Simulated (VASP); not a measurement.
# NaVPO5 (P2_1/c) in VASP: single point with LDA

Aim: the single point of NaVPO5 with LDA.

Program: VASP 6.6.1. These are calculated values, not measurements. Logs are shortened: lines on timing, memory, paths and dates and some standing lists are left out, and cuts for length are marked.

## 1. The cell of the first run

Symmetry: P2_1/c, No. 14, monoclinic system. The conventional cell has a = 6.524 Å, b = 8.455 Å, c = 7.119 Å, α = 90.00°, β = 115.29°, γ = 90.00°. Within 2.2 Å of V (site symmetry 1) lie 6 O at 1.63 to 2.13 Å. Within 2.1 Å of P (site symmetry 1) lie 4 O at 1.54 to 1.55 Å. Within 3.0 Å of Na (site symmetry 1) lie 7 O at 2.27 to 2.94 Å and 1 P at 2.94 Å. O (site symmetry 1) has 1 P at 1.55 Å and 1 V at 2.02 Å within 2.1 Å. Within 2.1 Å of O (site symmetry 1) lie 1 P at 1.55 Å and 1 V at 1.99 Å. O (site symmetry 1) has 1 P at 1.55 Å and 1 V at 2.00 Å within 2.1 Å. Within 2.1 Å of O (site symmetry 1) lie 1 P at 1.54 Å and 1 V at 2.00 Å. O (site symmetry 1) has 2 V at 1.63 to 2.13 Å within 2.2 Å.

## 2. Single point, LDA, collinear spin, ferromagnetic start

File INCAR:

```
SYSTEM = NaVPO5
PREC = Accurate
ENCUT = 520
EDIFF = 1E-6
ISMEAR = -1
SIGMA = 0.01
LREAL = Auto
LASPH = .True.
NELM = 150
ALGO = Normal
ISIF = 2
LWAVE = .False.
LCHARG = .False.
ISPIN = 2
MAGMOM = 1 1 1 1 0 0 0 0 0 0 0 0 0 0 0 0 0 0 0 0 0 0 0 0 0 0 0 0 0 0 0 0
LORBIT = 11
LMAXMIX = 4
GGA = CA
NBANDS = 136
KPAR = 4
```

File KPOINTS:

```
Automatic mesh
0
Gamma
  3 2 3
  0 0 0
```

File POSCAR:

```
NaVPO5
1.0
    6.5240000000      0.0000000000      0.0000000000
    0.0000000000      8.4550000000      0.0000000000
   -3.0412372606      0.0000000000      6.4366945651
V P Na O
4 4 4 20
Direct
    0.7464500000      0.7618900000      0.5287800000
    0.2535500000      0.2618900000      0.9712200000
    0.2535500000      0.2381100000      0.4712200000
    0.7464500000      0.7381100000      0.0287800000
    0.2496000000      0.5656900000      0.2484000000
    0.7504000000      0.0656900000      0.2516000000
    0.7504000000      0.4343100000      0.7516000000
    0.2496000000      0.9343100000      0.7484000000
    0.2473000000      0.5876000000      0.7164000000
    0.7527000000      0.0876000000      0.7836000000
    0.7527000000      0.4124000000      0.2836000000
    0.2473000000      0.9124000000      0.2164000000
    0.1535000000      0.4602000000      0.3707000000
    0.8465000000      0.9602000000      0.1293000000
    0.8465000000      0.5398000000      0.6293000000
    0.1535000000      0.0398000000      0.8707000000
    0.9386000000      0.1721000000      0.4079000000
    0.0614000000      0.6721000000      0.0921000000
    0.0614000000      0.8279000000      0.5921000000
    0.9386000000      0.3279000000      0.9079000000
    0.3556000000      0.0375000000      0.6336000000
    0.6444000000      0.5375000000      0.8664000000
    0.6444000000      0.9625000000      0.3664000000
    0.3556000000      0.4625000000      0.1336000000
    0.5712000000      0.3204000000      0.6007000000
    0.4288000000      0.8204000000      0.8993000000
    0.4288000000      0.6796000000      0.3993000000
    0.5712000000      0.1796000000      0.1007000000
    0.2508000000      0.3210000000      0.7526000000
    0.7492000000      0.8210000000      0.7474000000
    0.7492000000      0.6790000000      0.2474000000
    0.2508000000      0.1790000000      0.2526000000
```

Potentials or basis: VASP PAW LDA potentials, release 64 (V_sv, P, Na_pv, O).

The run is started by

```
cat potpaw_LDA.64/V_sv/POTCAR potpaw_LDA.64/P/POTCAR potpaw_LDA.64/Na_pv/POTCAR potpaw_LDA.64/O/POTCAR > POTCAR
mpirun -np 4 vasp_std > vasp.out
```

OUTCAR:

```text
SYSTEM = NaVPO5
   PREC = Accurate
   ENCUT = 520
   EDIFF = 1E-6
   ISMEAR = -1
   LREAL = Auto
   LASPH = .True.
   NELM = 150
   ISIF = 2
   ISPIN = 2
   LORBIT = 11
   GGA = CA

 ion  position               nearest neighbor table
   1  0.746  0.762  0.529-  30 1.63  19 1.99  27 2.00  23 2.00  15 2.02  31 2.13
   2  0.254  0.262  0.971-  29 1.63  20 1.99  28 2.00  24 2.00  16 2.02  32 2.13
   3  0.254  0.238  0.471-  32 1.63  17 1.99  25 2.00  21 2.00  13 2.02  29 2.13
   4  0.746  0.738  0.029-  31 1.63  18 1.99  26 2.00  22 2.00  14 2.02  30 2.13
   5  0.250  0.566  0.248-  27 1.54  18 1.55  24 1.55  13 1.55
   6  0.750  0.066  0.252-  28 1.54  17 1.55  23 1.55  14 1.55
   7  0.750  0.434  0.752-  25 1.54  20 1.55  22 1.55  15 1.55
   8  0.250  0.934  0.748-  26 1.54  19 1.55  21 1.55  16 1.55
   9  0.247  0.588  0.716-  29 2.27  19 2.34  26 2.38  22 2.38
  10  0.753  0.088  0.784-  30 2.27  20 2.34  25 2.38  21 2.38
  11  0.753  0.412  0.284-  31 2.27  17 2.34  28 2.38  24 2.38
  12  0.247  0.912  0.216-  32 2.27  18 2.34  27 2.38  23 2.38
  13  0.154  0.460  0.371-   5 1.55   3 2.02
  14  0.846  0.960  0.129-   6 1.55   4 2.02
  15  0.846  0.540  0.629-   7 1.55   1 2.02
  16  0.154  0.040  0.871-   8 1.55   2 2.02
  17  0.939  0.172  0.408-   6 1.55   3 1.99  11 2.34
  18  0.061  0.672  0.092-   5 1.55   4 1.99  12 2.34
  19  0.061  0.828  0.592-   8 1.55   1 1.99   9 2.34
  20  0.939  0.328  0.908-   7 1.55   2 1.99  10 2.34
  21  0.356  0.038  0.634-   8 1.55   3 2.00  10 2.38
  22  0.644  0.538  0.866-   7 1.55   4 2.00   9 2.38
[... 8 lines left out ...]
  31  0.749  0.679  0.247-   4 1.63   1 2.13  11 2.27
  32  0.251  0.179  0.253-   3 1.63   2 2.13  12 2.27

  LATTYP: Found a simple monoclinic cell.
 ALAT       =     6.5240000000
 B/A-ratio  =     1.2959840589
 C/A-ratio  =     1.0912017167
 COS(beta)  =    -0.4272000647

  Lattice vectors:

 A1 = (   6.5240000000,   0.0000000000,   0.0000000000)
 A2 = (   0.0000000000,   8.4550000000,   0.0000000000)
 A3 = (  -3.0412372606,   0.0000000000,   6.4366945651)

Analysis of symmetry for initial positions (statically):
=====================================================================
 Subroutine PRICEL returns:
 Original cell was already a primitive cell.

 Routine SETGRP: Setting up the symmetry group for a
 simple monoclinic supercell.

 Subroutine GETGRP returns: Found  4 space group operations
 (whereof  2 operations were pure point group operations)
 out of a pool of  4 trial point group operations.

The static configuration has the point symmetry S_2 .
 The point group associated with its full space group is C_2h.

Analysis of symmetry for dynamics (positions and initial velocities):
=====================================================================
 Subroutine PRICEL returns:
[... 214 lines left out ...]
  free energy    TOTEN  =      -259.44275287 eV

  energy without entropy =     -259.44101339  energy(sigma->0) =     -259.44188313

 E-fermi :   4.6161     XC(G=0): -10.9531

 val. band max:        4.5840729331   @ k =   0.0000   0.0000   0.3333
 cond. band min:       4.6234237073   @ k =   0.0000   0.5000   0.0000
 fundamental gap:      0.0393507743
 Fermi energy:         4.6160778077

 spin component 1

 k-point     1 :       0.0000    0.0000    0.0000
  band No.  band energies     occupation
      1     -60.9592      1.00000
      2     -60.9592      1.00000
      3     -60.9568      1.00000
      4     -60.9568      1.00000
      5     -35.6957      1.00000
      6     -35.6957      1.00000
[... 1239 lines left out ...]
    121       6.3806      0.00000
    122       6.3806      0.00000
 Fermi energy:         4.6160778077

 spin component 2

 k-point     1 :       0.0000    0.0000    0.0000
  band No.  band energies     occupation
      1     -60.0439      1.00000
      2     -60.0439      1.00000
      3     -60.0413      1.00000
      4     -60.0413      1.00000
      5     -35.2162      1.00000
      6     -35.2162      1.00000
[... 1239 lines left out ...]
    121       6.8838      0.00000
    122       6.8838      0.00000
 [bands above 122 left out]

------------------------ aborting loop because EDIFF is reached ----------------------------------------

  FORCE on cell =-STRESS in cart. coord.  units (eV):
  Direction    XX          YY          ZZ          XY          YZ          ZX
  --------------------------------------------------------------------------------------
  -------------------------------------------------------------------------------------
  Total      -11.5473269    -13.4491361     -9.0804785      0.0000000      0.0000000     -2.3692301
  in kB      -52.1076608    -60.6896320    -40.9759332      0.0000000      0.0000000    -10.6912222
  external PRESSURE =     -51.2577420 kB  Pullay stress =       0.0000000 kB

 VOLUME and BASIS-vectors are now :
 -----------------------------------------------------------------------------
  energy-cutoff  :      520.00
  volume of cell :      355.05
      direct lattice vectors                 reciprocal lattice vectors
     6.524000000  0.000000000  0.000000000     0.153280196  0.000000000  0.072422489
     0.000000000  8.455000000  0.000000000     0.000000000  0.118273211  0.000000000
    -3.041237261  0.000000000  6.436694565     0.000000000  0.000000000  0.155359244

 POSITION                                       TOTAL-FORCE (eV/Angst)
 -----------------------------------------------------------------------------------
      3.26169      6.44178      3.40360         0.437252     -0.278361     -0.991058
     -1.29955      2.21428      6.25145        -0.437252     -0.278361      0.991058
      0.22107      2.01322      3.03310        -0.437252      0.278361      0.991058
      4.78231      6.24072      0.18525         0.437252      0.278361     -0.991058
      0.87295      4.78291      1.59887        -0.010792     -0.058705     -0.031792
      4.13043      0.55541      1.61947         0.010792     -0.058705      0.031792
[... 24 lines left out ...]
      4.13538      5.74095      1.59244        -0.343350      0.013282      0.817463
      0.86800      1.51345      1.62591         0.343350      0.013282     -0.817463
 -----------------------------------------------------------------------------------
    total drift:                               -0.000000     -0.000000      0.000000

  FREE ENERGIE OF THE ION-ELECTRON SYSTEM (eV)
  ---------------------------------------------------
  free  energy   TOTEN  =      -259.4427528653 eV

  energy  without entropy=     -259.4410133922  energy(sigma->0) =     -259.44188313

 total charge

# of ion       s       p       d       tot
------------------------------------------
    1        2.288   6.331   3.062  11.681
    2        2.288   6.331   3.062  11.681
    3        2.288   6.331   3.062  11.681
    4        2.288   6.331   3.062  11.681
    5        0.912   1.516   0.000   2.428
    6        0.912   1.516   0.000   2.428
[... 24 lines left out ...]
   31        1.583   3.437   0.000   5.021
   32        1.583   3.437   0.000   5.021
--------------------------------------------------
tot         44.125 126.424  12.250 182.798

 magnetization (x)

# of ion       s       p       d       tot
------------------------------------------
    1        0.005   0.004   0.944   0.953
    2        0.005   0.004   0.944   0.953
    3        0.005   0.004   0.944   0.953
    4        0.005   0.004   0.944   0.953
    5        0.002   0.005   0.000   0.006
    6        0.002   0.005   0.000   0.006
[... 24 lines left out ...]
   31       -0.001  -0.061   0.000  -0.062
   32       -0.001  -0.061   0.000  -0.062
--------------------------------------------------
tot          0.023  -0.089   3.775   3.709
```

stdout:

```text
POSCAR found type information on POSCAR V P NaO
 POSCAR found :  4 types and      32 ions
 scaLAPACK will be used
 LDA part: xc-table for (Slater(with rela. corr.)+CA(PZ))
 , standard interpolation
 POSCAR, INCAR and KPOINTS ok, starting setup
 FFT: planning ... GRIDC
 FFT: planning ... GRID_SOFT
 FFT: planning ... GRID
 WAVECAR not read
 entering main loop
```

It took 6.7 min on 4 MPI ranks of Intel Xeon 6975P-C (Granite Rapids), shared host; peak memory 0.76 GiB.

Results:

* Free energy: -259.4428 eV
* Pressure: -5.1 GPa
* Largest force: 1.118 eV/Å
* Band gap on the k mesh: zero (filled and empty bands overlap)
* Net moment: 4.00 μB per cell
* Site moments: V +0.95; P +0.01; Na +0.00; O +0.00, +0.01, -0.06 μB
* Valence electrons inside the program's atomic spheres: V 11.68; P 2.43; Na 6.04; O 5.12, 5.14, 5.13, 5.02

Forces on the atoms (eV/Å):
```
V    0.437 -0.278 -0.991
V   -0.437 -0.278  0.991
V   -0.437  0.278  0.991
V    0.437  0.278 -0.991
P   -0.011 -0.059 -0.032
P    0.011 -0.059  0.032
P    0.011  0.059  0.032
P   -0.011  0.059 -0.032
Na  -0.003 -0.103 -0.032
Na   0.003 -0.103  0.032
Na   0.003  0.103  0.032
Na  -0.003  0.103 -0.032
O    0.106 -0.136  0.010
O   -0.106 -0.136 -0.010
O   -0.106  0.136 -0.010
O    0.106  0.136  0.010
O    0.222 -0.044 -0.156
O   -0.222 -0.044  0.156
O   -0.222  0.044  0.156
O    0.222  0.044 -0.156
O   -0.080  0.214 -0.049
O    0.080  0.214  0.049
O    0.080 -0.214  0.049
O   -0.080 -0.214 -0.049
O   -0.175 -0.016  0.048
O    0.175 -0.016 -0.048
O    0.175  0.016 -0.048
O   -0.175  0.016  0.048
O    0.343 -0.013 -0.817
O   -0.343 -0.013  0.817
O   -0.343  0.013  0.817
O    0.343  0.013 -0.817
```

Caveat: the k points lie up to 0.37 Å⁻¹ apart; semilocal functionals often make such compounds metallic where correlation or magnetic order opens a gap, which also shifts bond lengths; forces of over 1 eV/Å act on the atoms, so gaps and moduli don't describe the material at rest.
